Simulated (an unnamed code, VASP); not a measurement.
# TaC (Tantalcarbide) in two plane-wave programs, part 2 of 2

Aim: how closely do two programs agree when they are given the same cell, functional and k mesh? The cell is taken from a series of runs on this material, whose earlier steps may have relaxed, scaled, displaced or heated it; both programs get it as it stands.

VASP 6.6.1 and the unnamed code.

So far: Set-up; VASP: elastic constants, PBEsol.

### Step 3. The unnamed code: elastic constants, PBEsol

Level of this step: the unnamed code beside VASP: Kohn-Sham DFT, plane waves, PBEsol (unnamed code).

The unnamed code runs on its default PAW (the set named soft_2) files.

The same cell, functional, mesh and smearing now go to the unnamed code.

File input.yaml:

```yaml
crystal:
  lattice:
    - [0.0, 2.2244626122, 2.2244626122]
    - [2.2244626122, 0.0, 2.2244626122]
    - [2.2244626122, 2.2244626122, 0.0]
  atoms:
    - { symbol: Ta, position: [0.0, 0.0, 0.0] }
    - { symbol: C, position: [0.5, 0.5, 0.5] }
kpoints:
  mp_grid: { grid: [20, 20, 20] }
hamiltonian:
  xc: pbesol
scf:
  occupations: { method: methfessel_paxton, width: 0.25 }
output:
  forces: true
  stress: true
  eigenvalues: true
basis:
  ecutwfc: 190.0
elastic:
  mode: relaxed_ion
  stencil: two_point
  amplitude: 0.01
```

The run is started by

```sh
$ dft run input.yaml --threads 4 --pin off --max-ram 16384MiB --backend cpu --events-out ev --progress --plain --runs-dir out
```

Numbers of over 12 decimals in the logs are rounded to 6 here.

What it wrote:

```text
Warning: basis.ecutwfc = 190 eV is below the records' recommended 420 eV, and the density's cutoff is lower with it unless basis.ecutrho_ratio is high enough to keep the records' density cutoff: compare with a run at a higher cutoff
Engine: dft, aarch64-unknown-linux-gnu
Pseudopotentials: kind: paw
Pseudopotential: Ta, paw, valence charge 13, recommended cutoff 420 eV (normal), Ta.paw
Pseudopotential: C, paw, valence charge 4, recommended cutoff 420 eV (normal), C.paw
Functional definition: PBEsol
  exchange = pbesol_x
  correlation = pbesol_c
Crystal: 2 atoms, lattice volume = 22.014 Å³
Basis set: ecut = 190 eV, 137 PW (Γ), exchange–correlation on 30×30×30 points (8 copies of the dense FFT grid, shifted against one another)
Bands: 13, of which v1, the nominal top of the filled ones, is band 9 counted from 1 (8 counted from 0)
Symmetry: 48 space group operations
Space group: Fm-3m (ITA 225), of the structure as read, at distance tolerance 2.8e-5 Å
k-points: 256 of 8000
Non-local potential: Ta, projectors of the file, l = 0: 3, l = 1: 2, l = 2: 2, l = 3: 1
Non-local potential: C, projectors of the file, l = 0: 2, l = 1: 2, l = 2: 1
PAW form: soft (Blöchl's): semilocal exchange-correlation on the pseudo side does not see the compensation charge
PAW frozen core: Ta, regenerated for the run's functional, and the local potential with it (the file was generated under x = pbe(κ = 0.804, μ = 0.219515), c = pbe(β = 0.066725))
PAW frozen core: C, regenerated for the run's functional, and the local potential with it (the file was generated under x = pbe(κ = 0.804, μ = 0.219515), c = pbe(β = 0.066725))
PAW one-centre angular grid: Ta, 590 points (default); XC on 64 Gauss nodes
PAW one-centre angular grid: C, 110 points (default); XC on 64 Gauss nodes
Initial density: superposition of atomic densities (neutral atoms: chi_scale 0, normalization atom), corrected by the library's trained network
Initial wavefunctions: pseudopotential atomic-orbital guess
Functional: x = pbesol(κ = 0.804, μ = 0.123457), c = pbesol(β = 0.046)
SCF iter   1: F=—  HF=-10051.271896 eV  |F-HF|=—  |Δ(HF+E_count)|=         —  Δρ=6.04e-2  dr2=4.57e-1  ethr=1.77e-3  ⟨swp⟩=4.7  Hψ=35081  notcnv=0  defer=4
automatic band count: the SCF goes on with 17 bands, as 13 were too few: the levels above may hold too much charge
preconditioner: auto → none  [metal: Δε(μ)=0.009 eV  Ē_g=14.952 eV  σ=0.250 eV  W_gap=0.03  n_scr=8 (ndim 8)  ℏωp=23.7 eV  f_vac=0.000  D(μ)=0.56/eV (n_scr^D=0)  sad-step TF]
SCF iter   2: F=—  HF=-10051.176524 eV  |F-HF|=—  |Δ(HF+E_count)|=   9.54e-2  S|Δr|=    0.00e0  Δρ=3.75e-2  dr2=2.06e-1  ethr=1.77e-3  ⟨swp⟩=1.0  Hψ=6400  notcnv=0  defer=5
SCF iter   3: F=—  HF=-10051.105657 eV  |F-HF|=—  |Δ(HF+E_count)|=   7.09e-2  S|Δr|=    0.00e0  Δρ=4.17e-3  dr2=4.72e-3  ethr=1.21e-3  ⟨swp⟩=2.4  Hψ=5175  notcnv=0  defer=5
SCF iter   4: F=—  HF=-10051.104558 eV  |F-HF|=—  |Δ(HF+E_count)|=   1.10e-3  S|Δr|=    0.00e0  Δρ=2.21e-4  dr2=2.67e-6  ethr=2.78e-5  ⟨swp⟩=2.0  Hψ=4544  notcnv=0  defer=39
SCF iter   5: F=—  HF=-10051.104709 eV  |F-HF|=—  |Δ(HF+E_count)|=   1.51e-4  S|Δr|=    0.00e0  Δρ=1.65e-5  dr2=3.42e-8  ethr=1.57e-8  ⟨swp⟩=2.4  Hψ=5512  notcnv=0  defer=40
SCF iter   6: F=—  HF=-10051.104709 eV  |F-HF|=—  |Δ(HF+E_count)|=   9.71e-8  S|Δr|=    0.00e0  Δρ=7.49e-7  dr2=4.78e-11  ethr=2.01e-10  ⟨swp⟩=1.9  Hψ=4862  notcnv=0  defer=269
SCF iter   7: F=—  HF=-10051.104709 eV  |F-HF|=—  |Δ(HF+E_count)|=  2.00e-11  S|Δr|=    0.00e0  Δρ=1.01e-7  dr2=2.07e-12  ethr=2.81e-13 (applied; sched 1.00e-12)  ⟨swp⟩=2.2  Hψ=5208  notcnv=0  defer=393
SCF iter   8: F=-10051.104709 eV  HF=-10051.104709 eV  |F-HF|=5.46e-12  |Δ(HF+E_count)|=  1.82e-12  S|Δr|=    0.00e0  Δρ=4.70e-9  dr2=5.20e-15  ethr=1.00e-12  ⟨swp⟩=8.0  Hψ=16686  notcnv=0
SCF 1 converged in 8 iterations: F = -10051.104709 eV  dr2 = 5.20e-15
  greatest PAW one-centre occupation: 1.021 electrons in one spin orbital (limit 2), on the Ta atom at site 0 (counted from 0), in its partial waves of l = 1
Crystal: 2 atoms, lattice volume = 21.794 Å³
Bands: 17, of which v1, the nominal top of the filled ones, is band 9 counted from 1 (8 counted from 0)
Symmetry: 16 space group operations
k-points: 641 of 8000
Initial density: handed on by an earlier stage of this run
Initial wavefunctions: those handed on with the density
iter 1 solved again at ethr=9.34e-6 eV; its pass at ethr=3.10e-3 eV (dr2=1.59e-3 eV) is discarded
SCF iter   1: F=—  HF=-10051.100823 eV  |F-HF|=—  |Δ(HF+E_count)|=         —  Δρ=2.67e-3  dr2=1.58e-3  ethr=9.34e-6  ⟨swp⟩=1.1  Hψ=56445  notcnv=0  defer=940
preconditioner: auto → none  [metal: Δε(μ)=0.015 eV  Ē_g=15.138 eV  σ=0.250 eV  W_gap=0.05  n_scr=8 (ndim 8)  ℏωp=23.9 eV  f_vac=0.000  D(μ)=0.54/eV (n_scr^D=0)]
[...]
SCF 2 converged in 8 iterations: F = -10051.100434 eV  dr2 = 8.21e-16
Crystal: 2 atoms, lattice volume = 22.234 Å³
[...]
preconditioner: auto → none  [metal: Δε(μ)=0.011 eV  Ē_g=14.882 eV  σ=0.250 eV  W_gap=0.04  n_scr=8 (ndim 8)  ℏωp=23.6 eV  f_vac=0.000  D(μ)=0.56/eV (n_scr^D=0)]
[...]
SCF 3 converged in 8 iterations: F = -10051.096272 eV  dr2 = 1.40e-14
Symmetry: 8 space group operations
k-points: 1166 of 8000
[...]
preconditioner: auto → none  [metal: Δε(μ)=0.009 eV  Ē_g=15.006 eV  σ=0.250 eV  W_gap=0.03  n_scr=8 (ndim 8)  ℏωp=23.7 eV  f_vac=0.000  D(μ)=0.55/eV (n_scr^D=0)]
[...]
SCF iter   6: F=—  HF=-10051.103307 eV  |F-HF|=—  |Δ(HF+E_count)|=  9.09e-12  S|Δr|=    0.00e0  Δρ=3.29e-8  dr2=2.17e-13  ethr=1.57e-13 (applied; sched 1.00e-12)  ⟨swp⟩=2.0  Hψ=19949  notcnv=0  defer=2345
SCF iter   7: F=-10051.103307 eV  HF=-10051.103307 eV  |F-HF|=3.64e-12  |Δ(HF+E_count)|=    0.00e0  S|Δr|=    0.00e0  Δρ=4.96e-9  dr2=3.85e-15  ethr=1.00e-12  ⟨swp⟩=3.3  Hψ=45024  notcnv=0
SCF 4 converged in 7 iterations: F = -10051.103307 eV  dr2 = 3.85e-15
iter 1 solved again at ethr=1.76e-8 eV; its pass at ethr=3.10e-3 eV (dr2=2.99e-6 eV) is discarded
SCF iter   1: F=—  HF=-10051.103149 eV  |F-HF|=—  |Δ(HF+E_count)|=         —  Δρ=3.02e-4  dr2=2.47e-6  ethr=1.76e-8  ⟨swp⟩=1.8  Hψ=102695  notcnv=0  defer=537
preconditioner: auto → none  [metal: Δε(μ)=0.010 eV  Ē_g=15.006 eV  σ=0.250 eV  W_gap=0.03  n_scr=8 (ndim 8)  ℏωp=23.7 eV  f_vac=0.000  D(μ)=0.55/eV (n_scr^D=0)]
SCF iter   2: F=—  HF=-10051.103306 eV  |F-HF|=—  |Δ(HF+E_count)|=   1.56e-4  S|Δr|=    0.00e0  Δρ=1.49e-4  dr2=5.19e-7  ethr=1.45e-8  ⟨swp⟩=1.2  Hψ=17034  notcnv=0  defer=537
SCF iter   3: F=—  HF=-10051.103307 eV  |F-HF|=—  |Δ(HF+E_count)|=   1.59e-6  S|Δr|=    0.00e0  Δρ=1.35e-5  dr2=2.12e-8  ethr=3.06e-9  ⟨swp⟩=1.0  Hψ=16370  notcnv=0  defer=537
SCF iter   4: F=—  HF=-10051.103307 eV  |F-HF|=—  |Δ(HF+E_count)|=   3.88e-9  S|Δr|=    0.00e0  Δρ=3.23e-6  dr2=1.52e-9  ethr=1.25e-10  ⟨swp⟩=1.1  Hψ=16561  notcnv=0  defer=537
SCF iter   5: F=—  HF=-10051.103307 eV  |F-HF|=—  |Δ(HF+E_count)|=  1.46e-11  S|Δr|=    0.00e0  Δρ=2.92e-7  dr2=1.89e-11  ethr=8.94e-12  ⟨swp⟩=1.4  Hψ=17726  notcnv=0  defer=537
SCF iter   6: F=—  HF=-10051.103307 eV  |F-HF|=—  |Δ(HF+E_count)|=  5.46e-12  S|Δr|=    0.00e0  Δρ=2.93e-8  dr2=1.84e-13  ethr=1.11e-13 (applied; sched 1.00e-12)  ⟨swp⟩=1.7  Hψ=18451  notcnv=0  defer=2066
SCF iter   7: F=-10051.103307 eV  HF=-10051.103307 eV  |F-HF|=0.00e0  |Δ(HF+E_count)|=    0.00e0  S|Δr|=    0.00e0  Δρ=3.74e-9  dr2=1.90e-15  ethr=1.00e-12  ⟨swp⟩=3.5  Hψ=43824  notcnv=0
SCF 5 converged in 7 iterations: F = -10051.103307 eV  dr2 = 1.90e-15
SCF converged after 8 iterations
Stability not checked: this state was not tested for a lower state beside it, because cold or Methfessel-Paxton smearing, or corrected tetrahedra, fill the levels in a way that the test cannot read (fill_not_monotonic; see scf.lower_state_search)
Free energy (F): -10051.104709 eV
Harris-Foulkes:  -10051.104709 eV  (|F-HF|=5.46e-12)
Internal energy: -10051.106261 eV  (E = F + TS)
E sigma→0 (E₀):  -10051.105097 eV
Entropy (-TS):   0.001552 eV (0.776 meV/atom)
Fermi energy:    20.140359 eV
--- Per-component energies (eV) ---
  E_band       = -66.261384
  E_kinetic    = 452.969009
  E_local      = -538.747645  (includes V_loc(G=0)·N_el)
  E_nonlocal   = 40.117045
  E_hartree    = 182.349025
  E_xc         = -265.695210
  E_vxc        = -264.869309  (∫ρ·V_xc dr)
  E_paw        = -8366.264975  (= ΣΔE_a)
  E_vpaw       = -120.434491  (= ΣTr[D̂ρ^β])
  E_aug_tail   = 0.005956  (compensation charges beyond the density's cutoff)
  E_ewald      = -1556.074215
  E_core_change = 0.234747  (= ΣΔE_core)
  E_smearing   = 0.001552  (= −TS)
  E_closure    = -0.000000  (closes the sum)
  Σ components = -10051.104709   (vs F -10051.104709, Δ=0.00e0)
--- Forces (eV/Å), atoms counted from 1 ---
  atom   1  Ta    -0.00000000    -0.00000000     0.00000000
  atom   2  C      0.00000000    -0.00000000    -0.00000000
  max |Σ_I F_I| component: 3.98e-30 eV/Å
--- Stress (GPa, compression-positive) ---
       -0.004227       0.000000      -0.000000
       -0.000000      -0.004227      -0.000000
        0.000000       0.000000      -0.004227
  P = ⅓ Tr σ = -0.0042 GPa (-0.042 kbar)
--- Band table (eV; the first three rows and the last of 256) ---
  k-point 0: bands = [... 5 lower, 18.6735, 18.6735, 18.6735, 19.6189, 19.6189, 19.6189, 20.6928, 20.6928, ... 4 higher]
  k-point 1: bands = [... 5 lower, 18.2585, 18.5460, 18.5460, 19.2600, 19.2600, 19.8698, 21.3263, 21.3263, ... 4 higher]
  k-point 2: bands = [... 5 lower, 17.5997, 17.9403, 17.9403, 19.2403, 19.2403, 20.2357, 22.4201, 22.4201, ... 4 higher]
  k-point 255: bands = [... 5 lower, 14.8490, 15.2109, 15.2109, 22.0359, 22.0359, 24.6352, 25.2633, 26.6774, ... 4 higher]
--- Elastic constants: 2 strain directions × 2 members + reference (group order 48) ---
  dense FFT box of the reference and of every strained cell: 15×15×15
  strains applied: 11, 23; error gains: componentwise 1.00 (the most a stress slope's error grows in a printed constant), spectral 1.73 (1 for all six strains in a standard setting)
  C = ∂σ_k/∂η_j (tension-positive GPa; Voigt order 11 22 33 23 13 12):
       882.400    115.130    115.130     -0.000      0.000      0.000
       115.130    882.400    115.130      0.000     -0.000      0.000
       115.130    115.130    882.400      0.000     -0.000     -0.000
        -0.000      0.000      0.000    176.516      0.000     -0.000
         0.000      0.000     -0.000     -0.000    176.516      0.000
        -0.000      0.000     -0.000      0.000     -0.000    176.516
  reference stress σ⁰ (GPa):      0.004      0.004      0.004      0.000      0.000      0.000
  C* (energy form; C + prestress term) asymmetry max|C*_kj − C*_jk| = 2.842e-14 GPa — a small one proves nothing (zero by symmetry where the batch's group is 432, −43m or m−3m); a large one is finite-difference/SCF noise where every solve meets its electron count
  moduli (Voigt/Reuss/Hill, GPa): K = 370.89/370.89/370.89   G = 259.36/225.13/242.25   E = 596.81   ν = 0.232
  mechanically stable: yes (min eigenvalue of sym C = 176.52 GPa)
  strain η (Voigt 11):  stress-route row diagonal C_11 = 882.40 GPa, energy-path curvature d²(F+E_count+ΔE)/dδ²/Ω₀ = 878.67 GPa
         δ    σ_11 (GPa)             F (eV)   n_scf  n_hpsi   n_pw
    -1.000e-2      -9.3275      -10051.1004344       8  153491    138   relax 0 steps, max|allowed force component| 1.04e-30 eV/Å
     1.000e-2       8.3205      -10051.0962723       8  168993    141   relax 0 steps, max|allowed force component| 1.11e-29 eV/Å
  strain η (Voigt 23):  stress-route row diagonal C_44 = 176.52 GPa, energy-path curvature d²(F+E_count+ΔE)/dδ²/Ω₀ = 177.96 GPa
         δ    σ_23 (GPa)             F (eV)   n_scf  n_hpsi   n_pw
    -1.000e-2      -1.7652      -10051.1033071       7  263348    140   relax 0 steps, max|allowed force component| 5.72e-30 eV/Å
     1.000e-2       1.7652      -10051.1033071       7  244709    140   relax 0 steps, max|allowed force component| 6.90e-31 eV/Å
```

Run time: 9.3 s. Hardware: 4 threads of Arm Neoverse V1, shared host; peak memory 0.46 GiB.

In the SCF lines HF is the Harris–Foulkes energy and dr2 the Hartree energy of the density residual, in eV; the loop may stop once dr2 is under the threshold and the program's other checks hold. Hψ counts applications of the Hamiltonian.

### Step 4. Differences

Known differences besides the potentials themselves: the data sets hold 17 valence electrons in the unnamed code (on its default PAW (the set named soft_2) files) and 15 in VASP; the cutoff is 190 eV in the unnamed code and 600 eV in VASP; the unnamed code makes its cores anew for this functional, VASP keeps those of its PBE data sets; VASP takes each elastic constant from one size of strain, the unnamed code from those that its log lists; the unnamed code's log warns that its cutoff lies below the recommended one. Total energies have different zeros and are not compared.

Compared:

```tsv
quantity	unnamed code	VASP	difference
C11 (GPa)	882.4	762.8	+15.69 %
C22 (GPa)	882.4	762.8	+15.69 %
C33 (GPa)	882.4	762.8	+15.69 %
C12 (GPa)	115.1	130.0	-11.43 %
C13 (GPa)	115.1	130.0	-11.43 %
C23 (GPa)	115.1	130.0	-11.43 %
C44 (GPa)	176.5	184.3	-4.23 %
C55 (GPa)	176.5	184.3	-4.23 %
C66 (GPa)	176.5	184.3	-4.23 %
```

### Step 5. What the set-up changes

Further runs change the set-up of one program: the unnamed code's method, potentials or start, or VASP's data sets, cutoff or form of LDA. The table gives the unnamed code less VASP for each quantity, since a change that brings one quantity closer may part another.

```tsv
run	C11 (%)	C22 (%)	C33 (%)	C12 (%)	C13 (%)	C23 (%)
as above	16	16	16	-11	-11	-11
VASP with the data sets Ta_sv_GW and C	16	16	16	-11	-11	-11
```

### Step 6. Results

| Quantity | Value |
| --- | --- |
| difference in C11 (elastic constants, PBEsol) | 16 % |

The difference in C11 is 16 % (elastic constants, PBEsol), beyond the 5 % picked in this series as the mark of a large difference. The data sets hold unlike numbers of valence electrons (17 in the unnamed code and 15 in VASP), so part of the differences may come from the potentials. For elastic constants, PBEsol, no further run moves any of the tabulated differences by more than a quarter of its size. How closely two codes agree says nothing of how well the functional describes the real material.

[Lines on the potential files, build, host, timing and source positions are cut from VASP's logs without a mark.]

[Logs are printed without paths, hosts, clocks, repeated set-up lines and the standing remarks that a program may print on its own settings, such as how far it seeks lower states.]

[Hosts, paths, dates, database ids (printed as entryN), source tags and the programs' standing remarks are cut or masked in the printed files.]

[VASP runs that did not converge can be left out without a line of their own.]
